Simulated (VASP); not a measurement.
VASP 6.6.1, PBE single-point calculation, LaOF (strained measured structure)

INCAR

```
NELM = 120
LWAVE = .FALSE.
LASPH = .TRUE.
NSW = 0
ISMEAR = -1
ISIF = 2
GGA = PE
NBANDS = 33
ENCUT = 520
EDIFF = 1E-7
LCHARG = .FALSE.
LREAL = .FALSE.
PREC = Accurate
IBRION = -1
SIGMA = 0.02
```

KPOINTS

```
KPOINTS created by Atomic Simulation Environment
0
Gamma
6 6 4
0 0 0
```

KPOINTS_OPT

```
special points
8
Reciprocal
0.0000000000 0.0000000000 0.0000000000 1
0.0000000000 0.5000000000 0.0000000000 1
0.5000000000 0.5000000000 0.0000000000 1
0.0000000000 0.0000000000 0.5000000000 1
0.0000000000 0.5000000000 0.5000000000 1
0.5000000000 0.5000000000 0.5000000000 1
0.3500000000 0.3500000000 0.5000000000 1
0.2708330000 0.2708330000 -0.5000000000 1
```

POSCAR

```
La O  F
 1.0000000000000000
     4.2698792234000003    0.0000000000000000    0.0000000000000000
     0.0000000000000000    4.2698792234000003    0.0000000000000000
     0.0000000000000000    0.0000000000000000    6.1010898179000002
 La  O   F
   2   2   2
Cartesian
  0.0000000000000000  2.1349396117000001  4.3116166729306391
  2.1349396117000001 -0.0000000000000000  1.7894731449693608
 -0.0000000000000000  0.0000000000000000  3.0505449089500001
  2.1349396117000001  2.1349396117000001  3.0505449089500001
 -0.0000000000000000  0.0000000000000000  0.0000000000000000
  2.1349396117000001  2.1349396117000001  0.0000000000000000
```

VASP ran with the recommended PBE PAW datasets (48 valence electrons in the cell).

Command

```
mpirun -np 1 vasp_std
```

From OUTCAR

```
k-points           NKPTS =     30   k-points in BZ     NKDIM =     30   number of bands    NBANDS=     33

   NELECT =      48.0000    total number of electrons

   dimension x,y,z NGX =    32 NGY =   32 NGZ =   48
   dimension x,y,z NGXF=    64 NGYF=   64 NGZF=   96

  energy-cutoff  :      520.00
  volume of cell :      111.23
      direct lattice vectors                 reciprocal lattice vectors
     4.269879223  0.000000000  0.000000000     0.234198662  0.000000000  0.000000000
     0.000000000  4.269879223  0.000000000     0.000000000  0.234198662  0.000000000
     0.000000000  0.000000000  6.101089818     0.000000000  0.000000000  0.163905143

 k-points in reciprocal lattice and weights: KPOINTS created by Atomic Simulation Env
   0.00000000  0.00000000  0.00000000       0.007
   0.16666667  0.00000000  0.00000000       0.028
   0.33333333  0.00000000  0.00000000       0.028
   0.50000000  0.00000000  0.00000000       0.014
   0.16666667  0.16666667  0.00000000       0.028
   0.33333333  0.16666667  0.00000000       0.056
   0.50000000  0.16666667  0.00000000       0.028
   0.33333333  0.33333333  0.00000000       0.028
   ...

 E-fermi :   3.7527

 k-point     1 :       0.0000    0.0000    0.0000
  band No.  band energies     occupation
      1     -26.8922      2.00000
      2     -26.7602      2.00000
      3     -17.8468      2.00000
      4     -17.5612      2.00000
      5     -12.9921      2.00000
      6     -11.8097      2.00000
      7     -10.6255      2.00000
      8     -10.6255      2.00000
      9     -10.3206      2.00000
     10     -10.2835      2.00000
     11     -10.2835      2.00000
     12      -9.1203      2.00000
     13       0.0264      2.00000
     14       0.0304      2.00000
     15       0.0304      2.00000
     16       0.1534      2.00000
     17       1.2181      2.00000
     18       1.2181      2.00000
     19       1.9696      2.00000
     20       1.9696      2.00000
     21       2.1665      2.00000
     22       2.4294      2.00000
     23       3.0098      2.00000
     24       3.0098      2.00000
     25       7.7303      0.00000
     26       7.8072      0.00000
     27       7.9375      0.00000
     28       8.0046      0.00000
     29       8.0046      0.00000
     30       8.0672      0.00000
     31       8.0935      0.00000
     32       8.0963      0.00000
     33       8.1463      0.00000

 k-point     2 :       0.1667    0.0000    0.0000
  band No.  band energies     occupation
      1     -26.8773      2.00000
      2     -26.7628      2.00000
      3     -17.8307      2.00000
      4     -17.5850      2.00000
      5     -13.0393      2.00000
      6     -12.1656      2.00000
      7     -10.5970      2.00000
      8     -10.3547      2.00000
      9     -10.3002      2.00000
     10     -10.2872      2.00000
     11     -10.2276      2.00000
     12      -9.1116      2.00000
     13       0.0458      2.00000
     14       0.1073      2.00000
     15       0.2152      2.00000
     16       0.2316      2.00000
     17       1.1335      2.00000
     18       1.1415      2.00000
     19       1.9354      2.00000
     20       1.9749      2.00000
     21       2.2805      2.00000
     22       2.4041      2.00000
     23       2.8464      2.00000
     24       3.0006      2.00000
     25       7.8559      0.00000
     26       7.8614      0.00000
     27       7.8623      0.00000
     28       8.0121      0.00000
     29       8.0135      0.00000
     30       8.0543      0.00000
     31       8.0829      0.00000
     32       8.0951      0.00000
     33       8.1437      0.00000

 k-point     3 :       0.3333    0.0000    0.0000
  band No.  band energies     occupation
      1     -26.8408      2.00000
      2     -26.7744      2.00000
      3     -17.7862      2.00000
      4     -17.6468      2.00000
      5     -13.0907      2.00000
      6     -12.6702      2.00000
      7     -10.5229      2.00000
      8     -10.3509      2.00000
      9     -10.3473      2.00000
     10     -10.3066      2.00000
     11      -9.7004      2.00000
     12      -9.1438      2.00000
     13       0.2629      2.00000
     14       0.3191      2.00000
     15       0.3506      2.00000
     16       0.4636      2.00000
     17       0.9091      2.00000
     18       0.9149      2.00000
     19       1.9883      2.00000
     20       2.0241      2.00000
     21       2.3311      2.00000
     22       2.4970      2.00000
     23       2.5625      2.00000
     24       3.0094      2.00000
     25       7.7647      0.00000
     26       7.8858      0.00000
     27       7.9474      0.00000
     28       8.0223      0.00000
     29       8.0362      0.00000
     30       8.0561      0.00000
     31       8.0931      0.00000
     32       8.1022      0.00000
     33       8.1157      0.00000

 k-point     4 :       0.5000    0.0000    0.0000
  band No.  band energies     occupation
      1     -26.8013      2.00000
      2     -26.8013      2.00000
      3     -17.7209      2.00000
      4     -17.7209      2.00000
      5     -12.9930      2.00000
      6     -12.9930      2.00000
      7     -10.4310      2.00000
      8     -10.4310      2.00000
      9     -10.3345      2.00000
     10     -10.3345      2.00000
     11      -9.3211      2.00000
     12      -9.3211      2.00000
     13       0.4069      2.00000
     14       0.4069      2.00000
     15       0.6117      2.00000
     16       0.6117      2.00000
     17       0.6671      2.00000
     18       0.6671      2.00000
     19       2.1776      2.00000
     20       2.1776      2.00000
     21       2.1887      2.00000
     22       2.1887      2.00000
     23       2.8782      2.00000
     24       2.8782      2.00000
     25       7.7881      0.00000
     26       7.7881      0.00000
     27       8.0232      0.00000
     28       8.0235      0.00000
     29       8.0558      0.00000
     30       8.0580      0.00000
     31       8.0797      0.00000
     32       8.0842      0.00000
     33       8.1145      0.00000

 k-point     5 :       0.1667    0.1667    0.0000
  band No.  band energies     occupation
      1     -26.8635      2.00000
      2     -26.7641      2.00000
      3     -17.8174      2.00000
      4     -17.6065      2.00000
      5     -13.0847      2.00000
      6     -12.3891      2.00000
      7     -10.6596      2.00000
      8     -10.3398      2.00000
      9     -10.3280      2.00000
     10     -10.2923      2.00000
     11      -9.9363      2.00000
     12      -9.0722      2.00000
     13       0.0344      2.00000
     14       0.2455      2.00000
     15       0.2758      2.00000
     16       0.3556      2.00000
     17       0.8905      2.00000
     18       1.2442      2.00000
     19       1.8534      2.00000
     20       2.0843      2.00000
     21       2.3566      2.00000
     22       2.4092      2.00000
     23       2.5674      2.00000
     24       3.1530      2.00000
     25       7.8111      0.00000
     26       7.8753      0.00000
     27       7.9120      0.00000
     28       7.9939      0.00000
     29       8.0195      0.00000
     30       8.0487      0.00000
     31       8.0734      0.00000
     32       8.0963      0.00000
     33       8.1576      0.00000

 k-point     6 :       0.3333    0.1667    0.0000
  band No.  band energies     occupation
      1     -26.8301      2.00000
      2     -26.7725      2.00000
      3     -17.7806      2.00000
      4     -17.6608      2.00000
      5     -13.1381      2.00000
      6     -12.7835      2.00000
      7     -10.6182      2.00000
      8     -10.3986      2.00000
      9     -10.3541      2.00000
     10     -10.3460      2.00000
     11      -9.4665      2.00000
     12      -9.0385      2.00000
     13       0.1537      2.00000
     14       0.3604      2.00000
     15       0.3967      2.00000
     16       0.5821      2.00000
     17       0.6693      2.00000
     18       1.1621      2.00000
     19       1.8888      2.00000
     20       2.2035      2.00000
     21       2.2769      2.00000
     22       2.4114      2.00000
     23       2.6168      2.00000
     24       3.1620      2.00000
     25       7.7409      0.00000
     26       7.8872      0.00000
     27       7.9328      0.00000
     28       7.9820      0.00000
     29       8.0190      0.00000
     30       8.0312      0.00000
     31       8.0766      0.00000
     32       8.1035      0.00000
     33       8.1332      0.00000

 ...

  Total       -7.2458751     -7.2458751     -6.4754842      0.0000000      0.0000000      0.0000000
  in kB     -104.3669101   -104.3669101    -93.2704843      0.0000000      0.0000000      0.0000000
  external PRESSURE =    -100.6681015 kB  Pullay stress =       0.0000000 kB

 POSITION                                       TOTAL-FORCE (eV/Angst)
 -----------------------------------------------------------------------------------
      0.00000      2.13494      4.31162         0.000000      0.000000     -0.069602
      2.13494      0.00000      1.78947         0.000000     -0.000000      0.069602
      0.00000      0.00000      3.05054         0.000000     -0.000000      0.000000
      2.13494      2.13494      3.05054         0.000000     -0.000000      0.000000
      0.00000      0.00000      0.00000         0.000000      0.000000      0.000000
      2.13494      2.13494      0.00000        -0.000000     -0.000000      0.000000
 -----------------------------------------------------------------------------------
    total drift:                                0.000000     -0.000000     -0.000000

  FREE ENERGIE OF THE ION-ELECTRON SYSTEM (eV)
  ---------------------------------------------------
  free  energy   TOTEN  =       -46.1512379335 eV

  energy  without entropy=      -46.1512379335  energy(sigma->0) =      -46.15123793
```

```
gap between bands v and c : 4.34 eV
least direct gap          : 4.42 eV
pressure                  : -10.1 GPa
largest force             : 0.07 eV/Å
```

Band v is the last that the valence electrons fill when counted band by band, and c is the next.

The run took about 2.2 min on one core of a shared host (Intel Xeon Platinum 8488C) and held 0.31 GiB at most.
